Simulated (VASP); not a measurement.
# Mo3Pt (Pm-3n) in VASP: single point with r2SCAN

Aim: the single point of Mo3Pt with r2SCAN.

All numbers are computed with VASP 6.6.1; they aren't measurements. Logs are shortened: lines on timing, memory, paths and dates and some standing lists are left out, and cuts for length are marked.

## Step 1: The cell of the first run

The structure is cubic, space group Pm-3n (No. 223). Conventional cell: a = 4.985 Å, b = 4.985 Å, c = 4.985 Å, α = 90.00°, β = 90.00°, γ = 90.00°. Mo (site symmetry -4m2) has 10 Mo at 2.49 to 3.05 Å and 4 Pt at 2.79 Å within 3.3 Å. Within 3.7 Å of Pt (site symmetry m-3) lie 12 Mo at 2.79 Å.

## Step 2: Single point, r2SCAN

Input file POSCAR:

```
Mo3Pt
1.0
    4.9849018067      0.0000000000      0.0000000000
    0.0000000000      4.9849018067      0.0000000000
    0.0000000000      0.0000000000      4.9849018067
Mo Pt
6 2
Direct
    0.2500000000      0.0000000000      0.5000000000
    0.5000000000      0.7500000000      0.0000000000
    0.7500000000      0.0000000000      0.5000000000
    0.5000000000      0.2500000000      0.0000000000
    0.0000000000      0.5000000000      0.7500000000
    0.0000000000      0.5000000000      0.2500000000
    0.0000000000      0.0000000000      0.0000000000
    0.5000000000      0.5000000000      0.5000000000
```

Input file INCAR.step1:

```
ALGO = Normal ; EDIFF = 1E-4
ENCUT = 520 ; GGA = PE
ISMEAR = 0 ; LASPH = True
LCHARG = False ; LREAL = False
LWAVE = True ; NBANDS = 62
NELM = 60 ; PREC = Accurate
SIGMA = 0.1
```

Input file INCAR.step2:

```
ALGO = Normal ; EDIFF = 1E-6
ENCUT = 520 ; ISIF = 2
ISMEAR = 0 ; ISTART = 1
LASPH = True ; LCHARG = False
LMIXTAU = True ; LREAL = False
LWAVE = False ; METAGGA = R2SCAN
NBANDS = 62 ; NELM = 60
PREC = Accurate ; SIGMA = 0.1
```

Input file KPOINTS:

```
k-points
0
Gamma
  8 8 8
```

Potentials or basis: VASP PAW PBE potentials, release 64 (Mo_sv, Pt).

On the command line:

```sh
$ cat potpaw_PBE.64/Mo_sv/POTCAR potpaw_PBE.64/Pt/POTCAR > POTCAR
$ cp INCAR.step1 INCAR
$ mpirun -np 1 vasp_std > vasp.out
$ cp INCAR.step2 INCAR
$ mpirun -np 1 vasp_std > vasp.out
```

OUTCAR:

```text
EDIFF = 1E-6
   ENCUT = 520
   ISIF = 2
   ISMEAR = 0
   ISTART = 1
   LASPH = True
   LREAL = False
   METAGGA = R2SCAN
   NELM = 60
   PREC = Accurate

 ion  position               nearest neighbor table
   1  0.250  0.000  0.500-   3 2.49   3 2.49   8 2.79   7 2.79   8 2.79   7 2.79   4 3.05   2 3.05
                             4 3.05   5 3.05   5 3.05   6 3.05   6 3.05   2 3.05
   2  0.500  0.750  0.000-   4 2.49   4 2.49   8 2.79   8 2.79   7 2.79   7 2.79   1 3.05   1 3.05
                             3 3.05   5 3.05   6 3.05   5 3.05   6 3.05   3 3.05
   3  0.750  0.000  0.500-   1 2.49   1 2.49   8 2.79   7 2.79   8 2.79   7 2.79   4 3.05   2 3.05
                             4 3.05   5 3.05   5 3.05   6 3.05   6 3.05   2 3.05
   4  0.500  0.250  0.000-   2 2.49   2 2.49   8 2.79   8 2.79   7 2.79   7 2.79   3 3.05   1 3.05
                             3 3.05   5 3.05   6 3.05   5 3.05   6 3.05   1 3.05
   5  0.000  0.500  0.750-   6 2.49   6 2.49   8 2.79   7 2.79   7 2.79   8 2.79   3 3.05   4 3.05
                             1 3.05   3 3.05   1 3.05   2 3.05   4 3.05   2 3.05
   6  0.000  0.500  0.250-   5 2.49   5 2.49   8 2.79   7 2.79   7 2.79   8 2.79   3 3.05   4 3.05
                             1 3.05   3 3.05   1 3.05   2 3.05   4 3.05   2 3.05
   7  0.000  0.000  0.000-   1 2.79   2 2.79   3 2.79   4 2.79   5 2.79   6 2.79   1 2.79   3 2.79
                             5 2.79   6 2.79   2 2.79   4 2.79
   8  0.500  0.500  0.500-   1 2.79   2 2.79   3 2.79   4 2.79   5 2.79   6 2.79   2 2.79   4 2.79
                             1 2.79   3 2.79   5 2.79   6 2.79

  LATTYP: Found a simple cubic cell.
 ALAT       =     4.9849018067

  Lattice vectors:

 A1 = (   4.9849018067,   0.0000000000,   0.0000000000)
 A2 = (   0.0000000000,   4.9849018067,   0.0000000000)
 A3 = (   0.0000000000,   0.0000000000,   4.9849018067)

Analysis of symmetry for initial positions (statically):
=====================================================================
 Subroutine PRICEL returns:
 Original cell was already a primitive cell.

 Routine SETGRP: Setting up the symmetry group for a
 simple cubic supercell.

 Subroutine GETGRP returns: Found 48 space group operations
 (whereof 24 operations were pure point group operations)
 out of a pool of 48 trial point group operations.

The static configuration has the point symmetry T_h .
 The point group associated with its full space group is O_h .

Analysis of symmetry for dynamics (positions and initial velocities):
=====================================================================
 Subroutine PRICEL returns:
 Original cell was already a primitive cell.

 Routine SETGRP: Setting up the symmetry group for a
 simple cubic supercell.

 Subroutine GETGRP returns: Found 48 space group operations
 (whereof 24 operations were pure point group operations)
 out of a pool of 48 trial point group operations.

The dynamic configuration has the point symmetry T_h .
 The point group associated with its full space group is O_h .

 Subroutine INISYM returns: Found 48 space group operations
 (whereof 24 operations are pure point group operations),
 and found     1 'primitive' translations

----------------------------------------------------------------------------------------

                                     Primitive cell

  volume of cell :     123.8711

  direct lattice vectors                    reciprocal lattice vectors
     4.984901807  0.000000000  0.000000000     0.200605757  0.000000000  0.000000000
     0.000000000  4.984901807  0.000000000     0.000000000  0.200605757  0.000000000
     0.000000000  0.000000000  4.984901807     0.000000000  0.000000000  0.200605757

  length of vectors
     4.984901807  4.984901807  4.984901807     0.200605757  0.200605757  0.200605757

  position of ions in fractional coordinates (direct lattice)
     0.250000000  0.000000000  0.500000000
     0.500000000  0.750000000  0.000000000
     0.750000000  0.000000000  0.500000000
     0.500000000  0.250000000  0.000000000
     0.000000000  0.500000000  0.750000000
     0.000000000  0.500000000  0.250000000
     0.000000000  0.000000000  0.000000000
     0.500000000  0.500000000  0.500000000

  ion indices of the primitive-cell ions
   primitive index   ion index
                 1           1
                 2           2
                 3           3
                 4           4
                 5           5
                 6           6
                 7           7
                 8           8

----------------------------------------------------------------------------------------

 KPOINTS: k-points

Automatic generation of k-mesh.
 Grid dimensions read from file:
 generate k-points for:    8    8    8

 Generating k-lattice:

  Cartesian coordinates                     Fractional coordinates (reciprocal lattice)
     0.025075720  0.000000000  0.000000000     0.125000000  0.000000000  0.000000000
     0.000000000  0.025075720  0.000000000     0.000000000  0.125000000  0.000000000
     0.000000000  0.000000000  0.025075720     0.000000000  0.000000000  0.125000000

  Length of vectors
     0.025075720  0.025075720  0.025075720

  Shift w.r.t. Gamma in fractional coordinates (k-lattice)
     0.000000000  0.000000000  0.000000000

 Subroutine IBZKPT returns following result:
 ===========================================

 Found     35 irreducible k-points:

 Following reciprocal coordinates:
            Coordinates               Weight
  0.000000  0.000000  0.000000      1.000000
  0.125000  0.000000  0.000000      6.000000
  0.250000  0.000000  0.000000      6.000000
  0.375000  0.000000  0.000000      6.000000
  0.500000  0.000000  0.000000      3.000000
  0.125000  0.125000  0.000000     12.000000
[... 16 lines left out ...]
  0.375000  0.375000  0.125000     24.000000
  0.500000  0.375000  0.125000     24.000000
 [... further k-points ...]
   k-points           NKPTS =     35   k-points in BZ     NKDIM =     35   number of bands    NBANDS=     62
   number of dos      NEDOS =    301   number of ions     NIONS =      8
   total plane-waves  NPLWV =  64000
   dimension x,y,z NGX =    40 NGY =   40 NGZ =   40
   dimension x,y,z NGXF=    80 NGYF=   80 NGZF=   80
   ions per type =               6   2
   NGX,Y,Z   is equivalent  to a cutoff of  13.34, 13.34, 13.34 a.u.
   NGXF,Y,Z  is equivalent  to a cutoff of  26.68, 26.68, 26.68 a.u.
 SYSTEM =  unknown system
   PREC   = accura    normal or accurate (medium, high low for compatibility)
   ISTART =      1    job   : 0-new  1-cont  2-samecut
   ICHARG =      0    charge: 1-file 2-atom 10-const
   ISPIN  =      1    spin polarized calculation?
   LNONCOLLINEAR =      F non collinear calculations
   LSORBIT =      F    spin-orbit coupling
   LASPH  =      T    aspherical Exc in radial PAW
   ENCUT  =  520.0 eV  38.22 Ry    6.18 a.u.   9.27  9.27  9.27*2*pi/ulx,y,z
   NELM   =     60;   NELMIN=  2; NELMDL=  0     # of ELM steps
   EDIFF  = 0.1E-05   stopping-criterion for ELM
   LREAL  =      F    real-space projection
   EDIFFG = 0.1E-04   stopping-criterion for IOM
   NSW    =      0    number of steps for IOM
   IBRION =     -1    ionic relax: 0-MD 1-quasi-New 2-CG
   NFREE  =      0    steps in history (QN), initial steepest desc. (CG)
   ISIF   =      2    stress and relaxation
   ISYM   =      2    0-nonsym 1-usesym 2-fastsym
   POTIM  = 0.5000    time-step for ionic-motion
   TEBEG  =    0.0;   TEEND  =   0.0 temperature during run
   PSTRESS=    0.0 pullay stress
   NELECT =     104.0000    total number of electrons
   NUPDOWN=      -1.0000    fix difference up-down
   EMIN   =  10.00;   EMAX   =-10.00  energy-range for DOS
   EFERMI =   0.00;   METHOD = LEGACY
   ISMEAR =     0;   SIGMA  =   0.10  broadening in eV -4-tet -1-fermi 0-gaus
   EFERMI_NEDOS =   21; number of points for ismear=-14 and -15
   IALGO  =     38    algorithm
   IMIX   =      4    mixing-type and parameters
     AMIX     =   0.40;   BMIX     =  1.00
     AMIX_MAG =   1.60;   BMIX_MAG =  1.00
  volume/ion in A,a.u.               =      15.48       104.49
  Fermi-wavevector in a.u.,A,eV,Ry     =   1.544410  2.918512 32.452656  2.385203
  Thomas-Fermi vector in A             =   2.649935
   LORBIT       =      0    0 simple, 1 ext, 2 COOP (PROOUT), +10 PAW based schemes
   METAGGA = R2SCAN    functional components
   LHFCALC =     F    Hartree Fock is set to
   AEXX    =    0.0000 exact exchange contribution
   IVDW    =     0    specifies the selected vdW correction
   LEPSILON=     F    determine dielectric tensor
   LRPA    =     F    only Hartree local field effects (RPA)
 non-spin polarized calculation
 Gauss-broadening in eV      SIGMA  =   0.10
  energy-cutoff  :      520.00
  volume of cell :      123.87
 maximum number of plane-waves:      3362
 NGX is ok and might be reduce to    40
   NGX = 19   NGY = 19   NGZ = 19

 number of electron     104.0000021 magnetization

 Free energy of the ion-electron system (eV)
  ---------------------------------------------------
  ext. energy  EPLUGINS =         0.00000000
  ---------------------------------------------------
  free energy    TOTEN  =      -260.29526112 eV

  energy without entropy =     -260.24755214  energy(sigma->0) =     -260.27140663

 E-fermi :  12.1657     XC(G=0): -14.6560

 val. band max:       12.1607577535   @ k =   0.1250   0.0000   0.0000
 cond. band min:      12.1734753796   @ k =   0.2500   0.2500   0.1250
 fundamental gap:      0.0127176262
 Fermi energy:        12.1657173585

 k-point     1 :       0.0000    0.0000    0.0000
  band No.  band energies     occupation
      1     -50.9392      2.00000
      2     -50.8403      2.00000
      3     -50.8403      2.00000
      4     -50.5452      2.00000
      5     -50.5452      2.00000
      6     -50.5452      2.00000
[... 54 lines left out ...]
     61      15.3757      0.00000
     62      15.3757      0.00000

 k-point     2 :       0.1250    0.0000    0.0000
  band No.  band energies     occupation
      1     -50.9329      2.00000
      2     -50.8430      2.00000
      3     -50.8320      2.00000
      4     -50.5578      2.00000
      5     -50.5452      2.00000
      6     -50.5452      2.00000
[... 54 lines left out ...]
     61      15.3384      0.00000
     62      15.4875      0.00000

 k-point     3 :       0.2500    0.0000    0.0000
  band No.  band energies     occupation
      1     -50.9170      2.00000
      2     -50.8510      2.00000
      3     -50.8060      2.00000
      4     -50.5934      2.00000
      5     -50.5452      2.00000
      6     -50.5452      2.00000
[... 1354 lines left out ...]
     61      14.5440      0.00000
     62      14.6512      0.00000

 k-point    24 :       0.5000    0.3750    0.1250
  band No.  band energies     occupation
      1     -50.8616      2.00000
      2     -50.7835      2.00000
      3     -50.7112      2.00000
      4     -50.7070      2.00000
      5     -50.6441      2.00000
      6     -50.5582      2.00000
[... 54 lines left out ...]
     61      14.4398      0.00000
     62      14.6760      0.00000

 [... further k-points ...]
[... 5 lines left out ...]
  --------------------------------------------------------------------------------------
  -------------------------------------------------------------------------------------
  Total        0.7974073      0.7974073      0.7974073      0.0000000      0.0000000      0.0000000
  in kB       10.3138542     10.3138542     10.3138542      0.0000000      0.0000000      0.0000000
  external PRESSURE =      10.3138542 kB  Pullay stress =       0.0000000 kB

 VOLUME and BASIS-vectors are now :
 -----------------------------------------------------------------------------
  energy-cutoff  :      520.00
  volume of cell :      123.87
      direct lattice vectors                 reciprocal lattice vectors
     4.984901807  0.000000000  0.000000000     0.200605757  0.000000000  0.000000000
     0.000000000  4.984901807  0.000000000     0.000000000  0.200605757  0.000000000
     0.000000000  0.000000000  4.984901807     0.000000000  0.000000000  0.200605757

 POSITION                                       TOTAL-FORCE (eV/Angst)
 -----------------------------------------------------------------------------------
      1.24623      0.00000      2.49245        -0.000000     -0.000000     -0.000000
      2.49245      3.73868      0.00000        -0.000000     -0.000000     -0.000000
      3.73868      0.00000      2.49245         0.000000      0.000000      0.000000
      2.49245      1.24623      0.00000         0.000000     -0.000000      0.000000
      0.00000      2.49245      3.73868        -0.000000     -0.000000     -0.000000
      0.00000      2.49245      1.24623        -0.000000      0.000000      0.000000
      0.00000      0.00000      0.00000        -0.000000     -0.000000      0.000000
      2.49245      2.49245      2.49245        -0.000000     -0.000000      0.000000
 -----------------------------------------------------------------------------------
    total drift:                                0.000000     -0.000000      0.000000

  FREE ENERGIE OF THE ION-ELECTRON SYSTEM (eV)
  ---------------------------------------------------
  free  energy   TOTEN  =      -260.2952611213 eV

  energy  without entropy=     -260.2475521354  energy(sigma->0) =     -260.27140663
```

Wall time 7.3 min (1 thread of Intel Xeon 6975P-C (Granite Rapids), shared host); peak memory 0.39 GiB.

Results:

```yaml
Free_energy: -260.2953 eV
Pressure: 1.0 GPa
Band_gap_on_the_k_mesh: zero (band 52 reaches 12.55 eV, above the bottom of band 53 at 11.81 eV)
```

Levels at points of the mesh, in eV from the Fermi level:
| k point | band 48 | band 49 | band 50 | band 51 | band 52 | band 53 | band 54 | band 55 | band 56 | band 57 |
| --- | --- | --- | --- | --- | --- | --- | --- | --- | --- | --- |
| (0.00, 0.00, 0.00) | -1.54 | -1.54 | -0.23 | -0.23 | -0.01 | -0.01 | -0.01 | 1.38 | 1.38 | 1.38 |
| (0.50, 0.00, 0.00) | -1.09 | -0.79 | -0.79 | -0.59 | -0.59 | -0.18 | -0.18 | 1.41 | 1.41 | 1.67 |
| (0.50, 0.50, 0.00) | -1.01 | -1.01 | -0.16 | 0.03 | 0.20 | 0.20 | 0.36 | 0.77 | 0.83 | 0.87 |
| (0.50, 0.50, 0.50) | -1.68 | 0.14 | 0.14 | 0.14 | 0.14 | 0.14 | 0.14 | 1.32 | 1.32 | 1.32 |

Caveat: the PAW data sets were made with another functional, which shifts forces and pressure a little; spin-orbit coupling is left out, which moves the levels of the heavy elements.
